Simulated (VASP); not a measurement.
# SrCd (Pm-3m) in VASP: relaxation of the atoms with r2SCAN

Aim: the relaxation of the atoms of SrCd with r2SCAN.

Program: VASP 6.6.1. These are calculated values, not measurements. Logs are shortened: lines on timing, memory, paths and dates and some standing lists are left out, and cuts for length are marked.

## 1. The cell of the first run

Symmetry: Pm-3m, No. 221, cubic system. Conventional cell: a = 4.009 Å, b = 4.009 Å, c = 4.009 Å, α = 90.00°, β = 90.00°, γ = 90.00°. Within 4.6 Å of Sr (site symmetry m-3m) lie 8 Cd at 3.47 Å and 6 Sr at 4.01 Å. Within 4.6 Å of Cd (site symmetry m-3m) lie 8 Sr at 3.47 Å and 6 Cd at 4.01 Å.

## 2. Relaxation of the atoms, r2SCAN

File POSCAR:

```
SrCd
1.0
    4.0094356900      0.0000000000      0.0000000000
    0.0000000000      4.0094356900      0.0000000000
    0.0000000000      0.0000000000      4.0094356900
Sr Cd
1 1
Direct
    0.5000000000      0.5000000000      0.5000000000
    0.0000000000      0.0000000000      0.0000000000
```

File INCAR.step1:

```
SYSTEM = SrCd
  PREC = Accurate
  ENCUT = 520
  ISMEAR = -1
  SIGMA = 0.1
  LREAL = .FALSE.
  LASPH = .TRUE.
  NELM = 100
  GGA = PE
  ALGO = Normal
  EDIFF = 1E-4
  LWAVE = .TRUE.
  LCHARG = .FALSE.
```

File INCAR.step2:

```
SYSTEM = SrCd
  PREC = Accurate
  ENCUT = 520
  EDIFF = 1E-6
  ISMEAR = -1
  SIGMA = 0.1
  LREAL = .FALSE.
  LASPH = .TRUE.
  NELM = 100
  ALGO = Normal
  ISIF = 2
  LWAVE = .FALSE.
  LCHARG = .FALSE.
  METAGGA = R2SCAN
  LMIXTAU = .TRUE.
  IBRION = 2
  NSW = 50
  EDIFFG = -0.01
  ISTART = 1
```

File KPOINTS:

```
regular mesh
0
G
  8 8 8
  0 0 0
```

Potentials or basis: VASP PAW PBE potentials, release 64 (Sr_sv, Cd).

The run is started by

```console
> cat potpaw_PBE.64/Sr_sv/POTCAR potpaw_PBE.64/Cd/POTCAR > POTCAR
> cp INCAR.step1 INCAR
> mpirun -np 1 vasp_std > vasp.out
> cp INCAR.step2 INCAR
> mpirun -np 1 vasp_std > vasp.out
```

OUTCAR:

```text
SYSTEM = SrCd
   PREC = Accurate
   ENCUT = 520
   EDIFF = 1E-6
   ISMEAR = -1
   LREAL = .FALSE.
   LASPH = .TRUE.
   NELM = 100
   ISIF = 2
   METAGGA = R2SCAN
   IBRION = 2
   NSW = 50
   EDIFFG = -0.01
   ISTART = 1

 ion  position               nearest neighbor table
   1  0.500  0.500  0.500-   2 3.47   2 3.47   2 3.47   2 3.47   2 3.47   2 3.47   2 3.47   2 3.47

   2  0.000  0.000  0.000-   1 3.47   1 3.47   1 3.47   1 3.47   1 3.47   1 3.47   1 3.47   1 3.47

  LATTYP: Found a simple cubic cell.
 ALAT       =     4.0094356900

  Lattice vectors:

 A1 = (   4.0094356900,   0.0000000000,   0.0000000000)
 A2 = (   0.0000000000,   4.0094356900,   0.0000000000)
 A3 = (   0.0000000000,   0.0000000000,   4.0094356900)

Analysis of symmetry for initial positions (statically):
=====================================================================
 Subroutine PRICEL returns:
 Original cell was already a primitive cell.

 Routine SETGRP: Setting up the symmetry group for a
 simple cubic supercell.

 Subroutine GETGRP returns: Found 48 space group operations
 (whereof 48 operations were pure point group operations)
 out of a pool of 48 trial point group operations.

The static configuration has the point symmetry O_h .

Analysis of symmetry for dynamics (positions and initial velocities):
=====================================================================
 Subroutine PRICEL returns:
 Original cell was already a primitive cell.

 Routine SETGRP: Setting up the symmetry group for a
 simple cubic supercell.

 Subroutine GETGRP returns: Found 48 space group operations
 (whereof 48 operations were pure point group operations)
 out of a pool of 48 trial point group operations.

The dynamic configuration has the point symmetry O_h .

 Subroutine INISYM returns: Found 48 space group operations
 (whereof 48 operations are pure point group operations),
 and found     1 'primitive' translations

----------------------------------------------------------------------------------------

                                     Primitive cell

  volume of cell :      64.4540

  direct lattice vectors                    reciprocal lattice vectors
     4.009435690  0.000000000  0.000000000     0.249411657  0.000000000  0.000000000
     0.000000000  4.009435690  0.000000000     0.000000000  0.249411657  0.000000000
     0.000000000  0.000000000  4.009435690     0.000000000  0.000000000  0.249411657

  length of vectors
     4.009435690  4.009435690  4.009435690     0.249411657  0.249411657  0.249411657

  position of ions in fractional coordinates (direct lattice)
     0.500000000  0.500000000  0.500000000
     0.000000000  0.000000000  0.000000000

  ion indices of the primitive-cell ions
   primitive index   ion index
                 1           1
                 2           2

----------------------------------------------------------------------------------------

 KPOINTS: regular mesh

Automatic generation of k-mesh.
 Grid dimensions read from file:
 generate k-points for:    8    8    8

 Generating k-lattice:

  Cartesian coordinates                     Fractional coordinates (reciprocal lattice)
     0.031176457  0.000000000  0.000000000     0.125000000  0.000000000  0.000000000
     0.000000000  0.031176457  0.000000000     0.000000000  0.125000000  0.000000000
     0.000000000  0.000000000  0.031176457     0.000000000  0.000000000  0.125000000

  Length of vectors
     0.031176457  0.031176457  0.031176457

  Shift w.r.t. Gamma in fractional coordinates (k-lattice)
     0.000000000  0.000000000  0.000000000

 Subroutine IBZKPT returns following result:
 ===========================================

 Found     35 irreducible k-points:

 Following reciprocal coordinates:
            Coordinates               Weight
  0.000000  0.000000  0.000000      1.000000
  0.125000  0.000000  0.000000      6.000000
  0.250000  0.000000  0.000000      6.000000
  0.375000  0.000000  0.000000      6.000000
  0.500000  0.000000  0.000000      3.000000
  0.125000  0.125000  0.000000     12.000000
[... 16 lines left out ...]
  0.375000  0.375000  0.125000     24.000000
  0.500000  0.375000  0.125000     24.000000
 [... further k-points ...]
   k-points           NKPTS =     35   k-points in BZ     NKDIM =     35   number of bands    NBANDS=     15
   number of dos      NEDOS =    301   number of ions     NIONS =      2
   total plane-waves  NPLWV =  27000
   dimension x,y,z NGX =    30 NGY =   30 NGZ =   30
   dimension x,y,z NGXF=    60 NGYF=   60 NGZF=   60
   ions per type =               1   1
   NGX,Y,Z   is equivalent  to a cutoff of  12.44, 12.44, 12.44 a.u.
   NGXF,Y,Z  is equivalent  to a cutoff of  24.88, 24.88, 24.88 a.u.
 SYSTEM =  SrCd
   PREC   = accura    normal or accurate (medium, high low for compatibility)
   ISTART =      1    job   : 0-new  1-cont  2-samecut
   ICHARG =      0    charge: 1-file 2-atom 10-const
   ISPIN  =      1    spin polarized calculation?
   LNONCOLLINEAR =      F non collinear calculations
   LSORBIT =      F    spin-orbit coupling
   LASPH  =      T    aspherical Exc in radial PAW
   ENCUT  =  520.0 eV  38.22 Ry    6.18 a.u.   7.45  7.45  7.45*2*pi/ulx,y,z
   NELM   =    100;   NELMIN=  2; NELMDL=  0     # of ELM steps
   EDIFF  = 0.1E-05   stopping-criterion for ELM
   LREAL  =      F    real-space projection
   EDIFFG = -.1E-01   stopping-criterion for IOM
   NSW    =     50    number of steps for IOM
   IBRION =      2    ionic relax: 0-MD 1-quasi-New 2-CG
   NFREE  =      1    steps in history (QN), initial steepest desc. (CG)
   ISIF   =      2    stress and relaxation
   ISYM   =      2    0-nonsym 1-usesym 2-fastsym
   POTIM  = 0.5000    time-step for ionic-motion
   TEBEG  =    0.0;   TEEND  =   0.0 temperature during run
   PSTRESS=    0.0 pullay stress
   NELECT =      22.0000    total number of electrons
   NUPDOWN=      -1.0000    fix difference up-down
   EMIN   =  10.00;   EMAX   =-10.00  energy-range for DOS
   EFERMI =   0.00;   METHOD = LEGACY
   ISMEAR =    -1;   SIGMA  =   0.10  broadening in eV -4-tet -1-fermi 0-gaus
   EFERMI_NEDOS =   21; number of points for ismear=-14 and -15
   IALGO  =     38    algorithm
   IMIX   =      4    mixing-type and parameters
     AMIX     =   0.40;   BMIX     =  1.00
     AMIX_MAG =   1.60;   BMIX_MAG =  1.00
  volume/ion in A,a.u.               =      32.23       217.48
  Fermi-wavevector in a.u.,A,eV,Ry     =   1.144105  2.162045 17.809697  1.308976
  Thomas-Fermi vector in A             =   2.280798
   LORBIT       =      0    0 simple, 1 ext, 2 COOP (PROOUT), +10 PAW based schemes
   METAGGA = R2SCAN    functional components
   LHFCALC =     F    Hartree Fock is set to
   AEXX    =    0.0000 exact exchange contribution
   IVDW    =     0    specifies the selected vdW correction
   LEPSILON=     F    determine dielectric tensor
   LRPA    =     F    only Hartree local field effects (RPA)
 conjugate gradient relaxation of ions
 non-spin polarized calculation
  energy-cutoff  :      520.00
  volume of cell :       64.45
 maximum number of plane-waves:      1763
 NGX is ok and might be reduce to    30
   NGX = 15   NGY = 15   NGZ = 15

 number of electron      21.9999996 magnetization

 Free energy of the ion-electron system (eV)
  ---------------------------------------------------
  ext. energy  EPLUGINS =         0.00000000
  ---------------------------------------------------
  free energy    TOTEN  =       -35.91667574 eV

  energy without entropy =      -35.87100439  energy(sigma->0) =      -35.89384006

 E-fermi :   2.2897     XC(G=0):  -9.6996

 val. band max:        2.2626447053   @ k =   0.3750   0.3750   0.1250
 cond. band min:       2.3501389972   @ k =   0.3750   0.3750   0.0000
 fundamental gap:      0.0874942919
 Fermi energy:         2.2896786839

 k-point     1 :       0.0000    0.0000    0.0000
  band No.  band energies     occupation
      1     -34.9812      2.00000
      2     -16.3043      2.00000
      3     -16.3043      2.00000
      4     -16.3043      2.00000
      5      -6.7742      2.00000
      6      -6.7742      2.00000
      7      -6.6112      2.00000
      8      -6.6112      2.00000
      9      -6.6112      2.00000
     10      -3.8148      2.00000
     11       3.8776      0.00000
     12       3.8776      0.00000
     13       6.4887      0.00000
     14       6.4887      0.00000
     15       6.4887      0.00000

 k-point     2 :       0.1250    0.0000    0.0000
  band No.  band energies     occupation
      1     -34.9795      2.00000
      2     -16.3375      2.00000
      3     -16.3018      2.00000
      4     -16.3018      2.00000
      5      -6.7701      2.00000
      6      -6.7471      2.00000
      7      -6.6165      2.00000
      8      -6.6165      2.00000
      9      -6.6094      2.00000
     10      -3.6273      2.00000
     11       3.4876      0.00001
     12       3.9378      0.00000
     13       6.0222      0.00000
     14       6.0222      0.00000
     15       6.2724      0.00000

 k-point     3 :       0.2500    0.0000    0.0000
  band No.  band energies     occupation
      1     -34.9753      2.00000
      2     -16.4165      2.00000
      3     -16.2957      2.00000
      4     -16.2957      2.00000
      5      -6.7601      2.00000
      6      -6.6821      2.00000
      7      -6.6293      2.00000
      8      -6.6293      2.00000
      9      -6.6052      2.00000
     10      -3.0838      2.00000
     11       2.2463      1.21375
     12       4.0968      0.00000
     13       5.3618      0.00000
     14       5.3618      0.00000
     15       6.6925      0.00000
[... 343 lines left out ...]
 k-point    23 :       0.3750    0.3750    0.1250
  band No.  band energies     occupation
      1     -34.9598      2.00000
      2     -16.4609      2.00000
      3     -16.4556      2.00000
      4     -16.3004      2.00000
      5      -6.7339      2.00000
      6      -6.6728      2.00000
      7      -6.6654      2.00000
      8      -6.6606      2.00000
      9      -6.5177      2.00000
     10      -1.2491      2.00000
     11       1.8728      1.96953
     12       2.2626      1.13435
     13       4.6952      0.00000
     14       5.5403      0.00000
     15       6.5063      0.00000

 k-point    24 :       0.5000    0.3750    0.1250
  band No.  band energies     occupation
      1     -34.9582      2.00000
      2     -16.4869      2.00000
      3     -16.4530      2.00000
      4     -16.2971      2.00000
      5      -6.7472      2.00000
      6      -6.6780      2.00000
      7      -6.6723      2.00000
      8      -6.6569      2.00000
      9      -6.4945      2.00000
     10      -0.9983      2.00000
     11       1.5862      1.99824
     12       2.3917      0.52998
     13       4.4616      0.00000
     14       5.9166      0.00000
     15       6.4727      0.00000

 [... further k-points ...]
[... 5 lines left out ...]
  --------------------------------------------------------------------------------------
  -------------------------------------------------------------------------------------
  Total        0.2584246      0.2584246      0.2584246      0.0000000     -0.0000000      0.0000000
  in kB        6.4238393      6.4238393      6.4238393      0.0000000     -0.0000000      0.0000000
  external PRESSURE =       6.4238393 kB  Pullay stress =       0.0000000 kB

 VOLUME and BASIS-vectors are now :
 -----------------------------------------------------------------------------
  energy-cutoff  :      520.00
  volume of cell :       64.45
      direct lattice vectors                 reciprocal lattice vectors
     4.009435690  0.000000000  0.000000000     0.249411657  0.000000000  0.000000000
     0.000000000  4.009435690  0.000000000     0.000000000  0.249411657  0.000000000
     0.000000000  0.000000000  4.009435690     0.000000000  0.000000000  0.249411657

 POSITION                                       TOTAL-FORCE (eV/Angst)
 -----------------------------------------------------------------------------------
      2.00472      2.00472      2.00472         0.000000      0.000000      0.000000
      0.00000      0.00000      0.00000         0.000000      0.000000      0.000000
 -----------------------------------------------------------------------------------
    total drift:                                0.000000      0.000000     -0.000000

  FREE ENERGIE OF THE ION-ELECTRON SYSTEM (eV)
  ---------------------------------------------------
  free  energy   TOTEN  =       -35.9166757370 eV

  energy  without entropy=      -35.8710043888  energy(sigma->0) =      -35.89384006

 reached required accuracy - stopping structural energy minimisation
```

It took 2.4 min on 1 thread of Oxide Virtual Turin-like, shared host; peak memory 0.16 GiB.

What came out:

| Quantity | Value |
| --- | --- |
| Free energy | -35.9167 eV |
| Pressure after relaxing | 0.6 GPa |
| Band gap on the k mesh | zero (band 11 reaches 3.88 eV, above the bottom of band 12 at 1.42 eV) |

Final structure:
```cif
data_structure
_symmetry_space_group_name_H-M 'P 1'
_symmetry_Int_Tables_number 1
_cell_length_a 4.0094
_cell_length_b 4.0094
_cell_length_c 4.0094
_cell_angle_alpha 90.000
_cell_angle_beta 90.000
_cell_angle_gamma 90.000
_cell_volume 64.45
loop_
_atom_site_label
_atom_site_type_symbol
_atom_site_fract_x
_atom_site_fract_y
_atom_site_fract_z
_atom_site_occupancy
Sr1 Sr 0.50000 0.50000 0.50000 1
Cd1 Cd 0.00000 0.00000 0.00000 1
```

Caveat: the relaxation stopped at its first step, so nothing moved; the PAW data sets were made with another functional, which shifts forces and pressure a little.
